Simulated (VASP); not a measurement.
# Sr3V2O8 (R-3m) in VASP: single point with PBEsol+D3(BJ)

Aim: the single point of Sr3V2O8 with PBEsol+D3(BJ).

Program: VASP 6.6.1. These are calculated values, not measurements. Logs are shortened: lines on timing, memory, paths and dates and some standing lists are left out, and cuts for length are marked.

## 1. The cell of the first run

It takes space group R-3m (No. 166, trigonal). The conventional cell has a = 5.507 Å, b = 5.507 Å, c = 19.929 Å, α = 90.00°, β = 90.00°, γ = 120.00°. Sr (site symmetry -3m) has 12 O at 2.57 to 3.19 Å within 3.4 Å. Sr (site symmetry 3m) has 10 O at 2.37 to 2.81 Å within 3.1 Å. Within 2.2 Å of V (site symmetry 3m) lie 4 O at 1.69 to 1.71 Å. Within 2.2 Å of O (site symmetry 3m) lie 1 V at 1.69 Å. O (site symmetry m) has 1 V at 1.71 Å within 2.3 Å.

## 2. Single point, PBEsol+D3(BJ)

The input, INCAR:

```
SYSTEM = Sr3V2O8
ALGO = Normal
EDIFF = 1E-6
ENCUT = 520
GGA = PS
ISIF = 2
ISMEAR = 0
IVDW = 12
LASPH = .True.
LCHARG = .False.
LREAL = .False.
LWAVE = .False.
NBANDS = 64
NELM = 100
PREC = Accurate
SIGMA = 0.01
```

The input, KPOINTS:

```
k-points
0
Gamma
  6 6 6
  0 0 0
```

The input, POSCAR:

```
Sr3V2O8
1.0
    2.7535572113      1.5897669971      6.6428894604
   -2.7535572113      1.5897669971      6.6428894604
    0.0000000000     -3.1795339943      6.6428894604
Sr V O
3 2 8
Direct
    0.0000000000      0.0000000000      0.0000000000
    0.7979061039      0.7979061039      0.7979061039
    0.2020938961      0.2020938961      0.2020938961
    0.5939043712      0.5939043712      0.5939043712
    0.4060956288      0.4060956288      0.4060956288
    0.6787732541      0.6787732541      0.6787732541
    0.3212267459      0.3212267459      0.3212267459
    0.7327497532      0.2284002440      0.7327497532
    0.7327497532      0.7327497532      0.2284002440
    0.2284002440      0.7327497532      0.7327497532
    0.2672502468      0.7715997560      0.2672502468
    0.7715997560      0.2672502468      0.2672502468
    0.2672502468      0.2672502468      0.7715997560
```

Potentials or basis: VASP PAW PBE potentials, release 64 (Sr_sv, V_sv, O).

On the command line:

```
> cat potpaw_PBE.64/Sr_sv/POTCAR potpaw_PBE.64/V_sv/POTCAR potpaw_PBE.64/O/POTCAR > POTCAR
> mpirun -np 1 vasp_std > vasp.out
```

OUTCAR:

```text
SYSTEM = Sr3V2O8
   EDIFF = 1E-6
   ENCUT = 520
   GGA = PS
   ISIF = 2
   ISMEAR = 0
   IVDW = 12
   LASPH = .True.
   LREAL = .False.
   NELM = 100
   PREC = Accurate
 IVDW          = 12

 ion  position               nearest neighbor table
   1  0.000  0.000  0.000-   9 2.57  13 2.57  10 2.57  11 2.57  12 2.57   8 2.57   6 3.19   7 3.19
                             6 3.19   6 3.19   7 3.19   7 3.19   5 3.49   4 3.49   5 3.49   4 3.49
   2  0.798  0.798  0.798-   6 2.37   9 2.54   8 2.54  10 2.54  12 2.81  11 2.81  11 2.81  12 2.81
                            13 2.81  13 2.81   5 3.39   5 3.39   5 3.39   3 3.48   3 3.48   3 3.48
   3  0.202  0.202  0.202-   7 2.37  13 2.54  12 2.54  11 2.54   8 2.81  10 2.81   8 2.81  10 2.81
                             9 2.81   9 2.81   4 3.39   4 3.39   4 3.39   2 3.48   2 3.48   2 3.48
   4  0.594  0.594  0.594-   6 1.69   9 1.71   8 1.71  10 1.71   3 3.39   3 3.39   3 3.39   1 3.49
                             1 3.49   1 3.49
   5  0.406  0.406  0.406-   7 1.69  13 1.71  12 1.71  11 1.71   2 3.39   2 3.39   2 3.39   1 3.49
                             1 3.49   1 3.49
   6  0.679  0.679  0.679-   4 1.69   2 2.37   1 3.19   1 3.19   1 3.19
   7  0.321  0.321  0.321-   5 1.69   3 2.37   1 3.19   1 3.19   1 3.19
   8  0.733  0.228  0.733-   4 1.71   2 2.54   1 2.57   3 2.81   3 2.81
   9  0.733  0.733  0.228-   4 1.71   2 2.54   1 2.57   3 2.81   3 2.81
  10  0.228  0.733  0.733-   4 1.71   2 2.54   1 2.57   3 2.81   3 2.81
  11  0.267  0.772  0.267-   5 1.71   3 2.54   1 2.57   2 2.81   2 2.81
  12  0.772  0.267  0.267-   5 1.71   3 2.54   1 2.57   2 2.81   2 2.81
  13  0.267  0.267  0.772-   5 1.71   3 2.54   1 2.57   2 2.81   2 2.81

  LATTYP: Found a trigonal (rhomboedric) cell.
 ALAT       =     7.3646056788
 COS(alpha) =     0.7204115623

  Lattice vectors:

 A1 = (   2.7535572113,   1.5897669971,   6.6428894604)
 A2 = (  -2.7535572113,   1.5897669971,   6.6428894604)
 A3 = (   0.0000000000,  -3.1795339943,   6.6428894604)

Analysis of symmetry for initial positions (statically):
=====================================================================
 Subroutine PRICEL returns:
 Original cell was already a primitive cell.

 Routine SETGRP: Setting up the symmetry group for a
 trigonal (rhombohedral) supercell.

 Subroutine GETGRP returns: Found 12 space group operations
 (whereof 12 operations were pure point group operations)
 out of a pool of 12 trial point group operations.

The static configuration has the point symmetry D_3d.

Analysis of symmetry for dynamics (positions and initial velocities):
=====================================================================
 Subroutine PRICEL returns:
 Original cell was already a primitive cell.

 Routine SETGRP: Setting up the symmetry group for a
 trigonal (rhombohedral) supercell.

 Subroutine GETGRP returns: Found 12 space group operations
 (whereof 12 operations were pure point group operations)
 out of a pool of 12 trial point group operations.

The dynamic configuration has the point symmetry D_3d.

 Subroutine INISYM returns: Found 12 space group operations
 (whereof 12 operations are pure point group operations),
 and found     1 'primitive' translations

----------------------------------------------------------------------------------------

                                     Primitive cell

  volume of cell :     174.4761

  direct lattice vectors                    reciprocal lattice vectors
     2.753557211  1.589766997  6.642889460     0.181583298  0.104837166  0.050178967
    -2.753557211  1.589766997  6.642889460    -0.181583298  0.104837166  0.050178967
     0.000000000 -3.179533994  6.642889460     0.000000000 -0.209674332  0.050178967

  length of vectors
     7.364605679  7.364605679  7.364605679     0.215595117  0.215595117  0.215595117

  position of ions in fractional coordinates (direct lattice)
     0.000000000  0.000000000  0.000000000
     0.797906104  0.797906104  0.797906104
     0.202093896  0.202093896  0.202093896
     0.593904371  0.593904371  0.593904371
     0.406095629  0.406095629  0.406095629
     0.678773254  0.678773254  0.678773254
     0.321226746  0.321226746  0.321226746
     0.732749753  0.228400244  0.732749753
     0.732749753  0.732749753  0.228400244
     0.228400244  0.732749753  0.732749753
     0.267250247  0.771599756  0.267250247
[... 31 lines left out ...]
    -0.030263883  0.017472861  0.008363161     0.000000000  0.166666667  0.000000000
     0.000000000 -0.034945722  0.008363161     0.000000000  0.000000000  0.166666667

  Length of vectors
     0.035932519  0.035932519  0.035932519

  Shift w.r.t. Gamma in fractional coordinates (k-lattice)
     0.000000000  0.000000000  0.000000000

 Subroutine IBZKPT returns following result:
 ===========================================

 Found     32 irreducible k-points:

 Following reciprocal coordinates:
            Coordinates               Weight
  0.000000  0.000000  0.000000      1.000000
  0.166667  0.000000  0.000000      6.000000
  0.333333 -0.000000  0.000000      6.000000
  0.500000  0.000000  0.000000      3.000000
  0.166667  0.166667  0.000000      6.000000
  0.333333  0.166667  0.000000     12.000000
[... 16 lines left out ...]
  0.500000  0.500000  0.166667      6.000000
 -0.333333  0.500000  0.166667     12.000000
 [... further k-points ...]
   k-points           NKPTS =     32   k-points in BZ     NKDIM =     32   number of bands    NBANDS=     64
   number of dos      NEDOS =    301   number of ions     NIONS =     13
   total plane-waves  NPLWV = 175616
   dimension x,y,z NGX =    56 NGY =   56 NGZ =   56
   dimension x,y,z NGXF=   112 NGYF=  112 NGZF=  112
   ions per type =               3   2   8
   NGX,Y,Z   is equivalent  to a cutoff of  12.64, 12.64, 12.64 a.u.
   NGXF,Y,Z  is equivalent  to a cutoff of  25.28, 25.28, 25.28 a.u.
 SYSTEM =  Sr3V2O8
   PREC   = accura    normal or accurate (medium, high low for compatibility)
   ISTART =      0    job   : 0-new  1-cont  2-samecut
   ICHARG =      2    charge: 1-file 2-atom 10-const
   ISPIN  =      1    spin polarized calculation?
   LNONCOLLINEAR =      F non collinear calculations
   LSORBIT =      F    spin-orbit coupling
   LASPH  =      T    aspherical Exc in radial PAW
   ENCUT  =  520.0 eV  38.22 Ry    6.18 a.u.  13.69 13.69 13.69*2*pi/ulx,y,z
   NELM   =    100;   NELMIN=  2; NELMDL= -5     # of ELM steps
   EDIFF  = 0.1E-05   stopping-criterion for ELM
   LREAL  =      F    real-space projection
   EDIFFG = 0.1E-04   stopping-criterion for IOM
   NSW    =      0    number of steps for IOM
   IBRION =     -1    ionic relax: 0-MD 1-quasi-New 2-CG
   NFREE  =      0    steps in history (QN), initial steepest desc. (CG)
   ISIF   =      2    stress and relaxation
   ISYM   =      2    0-nonsym 1-usesym 2-fastsym
   POTIM  = 0.5000    time-step for ionic-motion
   TEBEG  =    0.0;   TEEND  =   0.0 temperature during run
   PSTRESS=    0.0 pullay stress
   NELECT =     104.0000    total number of electrons
   NUPDOWN=      -1.0000    fix difference up-down
   EMIN   =  10.00;   EMAX   =-10.00  energy-range for DOS
   EFERMI =   0.00;   METHOD = LEGACY
   ISMEAR =     0;   SIGMA  =   0.01  broadening in eV -4-tet -1-fermi 0-gaus
   EFERMI_NEDOS =   21; number of points for ismear=-14 and -15
   IALGO  =     38    algorithm
   IMIX   =      4    mixing-type and parameters
     AMIX     =   0.40;   BMIX     =  1.00
     AMIX_MAG =   1.60;   BMIX_MAG =  1.00
  volume/ion in A,a.u.               =      13.42        90.57
  Fermi-wavevector in a.u.,A,eV,Ry     =   1.377761  2.603591 25.826937  1.898226
  Thomas-Fermi vector in A             =   2.502885
   LORBIT       =      0    0 simple, 1 ext, 2 COOP (PROOUT), +10 PAW based schemes
   GGA     = PS    functional components
   LHFCALC =     F    Hartree Fock is set to
   AEXX    =    0.0000 exact exchange contribution
   IVDW    =    12    specifies the selected vdW correction
   LEPSILON=     F    determine dielectric tensor
   LRPA    =     F    only Hartree local field effects (RPA)
 non-spin polarized calculation
 Gauss-broadening in eV      SIGMA  =   0.01
  energy-cutoff  :      520.00
  volume of cell :      174.48
 maximum number of plane-waves:      4728
   NGX = 27   NGY = 27   NGZ = 27

 number of electron     104.0000007 magnetization

 Free energy of the ion-electron system (eV)
  ---------------------------------------------------
  ext. energy  EPLUGINS =         0.00000000
  ---------------------------------------------------
  free energy    TOTEN  =      -104.23917228 eV

  energy without entropy =     -104.23917228  energy(sigma->0) =     -104.23917228

 E-fermi :   1.9609     XC(G=0): -10.7605

 val. band max:        1.8602206725   @ k =   0.0000   0.0000   0.0000
 cond. band min:       5.5240229487   @ k =   0.5000   0.0000   0.0000
 fundamental gap:      3.6638022763
 Fermi energy:         1.9608617159

 k-point     1 :       0.0000    0.0000    0.0000
  band No.  band energies     occupation
      1     -61.1319      2.00000
      2     -61.1316      2.00000
      3     -35.2626      2.00000
      4     -35.2626      2.00000
      5     -35.2624      2.00000
      6     -35.2624      2.00000
[... 1597 lines left out ...]
     63       9.1724      0.00000
     64       9.2480      0.00000

 [... further k-points ...]

------------------------ aborting loop because EDIFF is reached ----------------------------------------

 Edisp (eV)   -2.69706

 E8    (eV) :    -1.8155

  FORCE on cell =-STRESS in cart. coord.  units (eV):
  Direction    XX          YY          ZZ          XY          YZ          ZX
  --------------------------------------------------------------------------------------
  -------------------------------------------------------------------------------------
  Total       0.86126     0.86126     1.31679     0.00000    -0.00000     0.00000
  in kB       7.90881     7.90881    12.09182     0.00000    -0.00000     0.00000
  external pressure =        9.30 kB  Pullay stress =        0.00 kB

 VOLUME and BASIS-vectors are now :
 -----------------------------------------------------------------------------
  energy-cutoff  :      520.00
  volume of cell :      174.48
      direct lattice vectors                 reciprocal lattice vectors
     2.753557211  1.589766997  6.642889460     0.181583298  0.104837166  0.050178967
    -2.753557211  1.589766997  6.642889460    -0.181583298  0.104837166  0.050178967
     0.000000000 -3.179533994  6.642889460     0.000000000 -0.209674332  0.050178967

 POSITION                                       TOTAL-FORCE (eV/Angst)
 -----------------------------------------------------------------------------------
      0.00000      0.00000      0.00000         0.000000      0.000000      0.000000
      0.00000     -0.00000     15.90121         0.000000     -0.000000      0.010959
      0.00000     -0.00000      4.02746         0.000000      0.000000     -0.010959
      0.00000     -0.00000     11.83572         0.000000      0.000000     -0.020185
      0.00000     -0.00000      8.09295         0.000000     -0.000000      0.020185
      0.00000     -0.00000     13.52705         0.000000     -0.000000      0.120302
      0.00000     -0.00000      6.40162         0.000000      0.000000     -0.120302
      1.38876     -0.80180     11.25239         0.092928     -0.053652     -0.047992
      0.00000      1.60360     11.25239         0.000000      0.107304     -0.047992
     -1.38876     -0.80180     11.25239        -0.092928     -0.053652     -0.047992
     -1.38876      0.80180      8.67628        -0.092928      0.053652      0.047992
      1.38876      0.80180      8.67628         0.092928      0.053652      0.047992
      0.00000     -1.60360      8.67628         0.000000     -0.107304      0.047992
 -----------------------------------------------------------------------------------
    total drift:                                0.000000      0.000000     -0.000000

  FREE ENERGIE OF THE ION-ELECTRON SYSTEM (eV)
  ---------------------------------------------------
  free  energy   TOTEN  =      -106.9362324585 eV

  energy  without entropy=     -106.9362324585  energy(sigma->0) =     -106.93623246
```

Run time: 11 min. Hardware: 1 thread of Intel Xeon Platinum 8488C (Sapphire Rapids), shared host; peak memory 0.58 GiB.

What came out:

- Free energy: -106.9362 eV
- Pressure: 0.9 GPa
- Largest force: 0.120 eV/Å
- Band gap on the k mesh: 3.66 eV, indirect (least direct gap 3.84 eV)
- Dispersion energy per atom: -0.207 eV

Forces on the atoms (eV/Å):
```
Sr   0.000  0.000  0.000
Sr   0.000  0.000  0.011
Sr   0.000  0.000 -0.011
V    0.000  0.000 -0.020
V    0.000  0.000  0.020
O    0.000  0.000  0.120
O    0.000  0.000 -0.120
O    0.093 -0.054 -0.048
O    0.000  0.107 -0.048
O   -0.093 -0.054 -0.048
O   -0.093  0.054  0.048
O    0.093  0.054  0.048
O    0.000 -0.107  0.048
```

Stress tensor (GPa, compression positive):
```
0.79 0.00 0.00
0.00 0.79 0.00
0.00 0.00 1.21
```

Caveat: the PAW data sets were made with another functional, which shifts forces and pressure a little. Expect the measured gap to be larger: semilocal functionals such as PBEsol lack the derivative discontinuity.
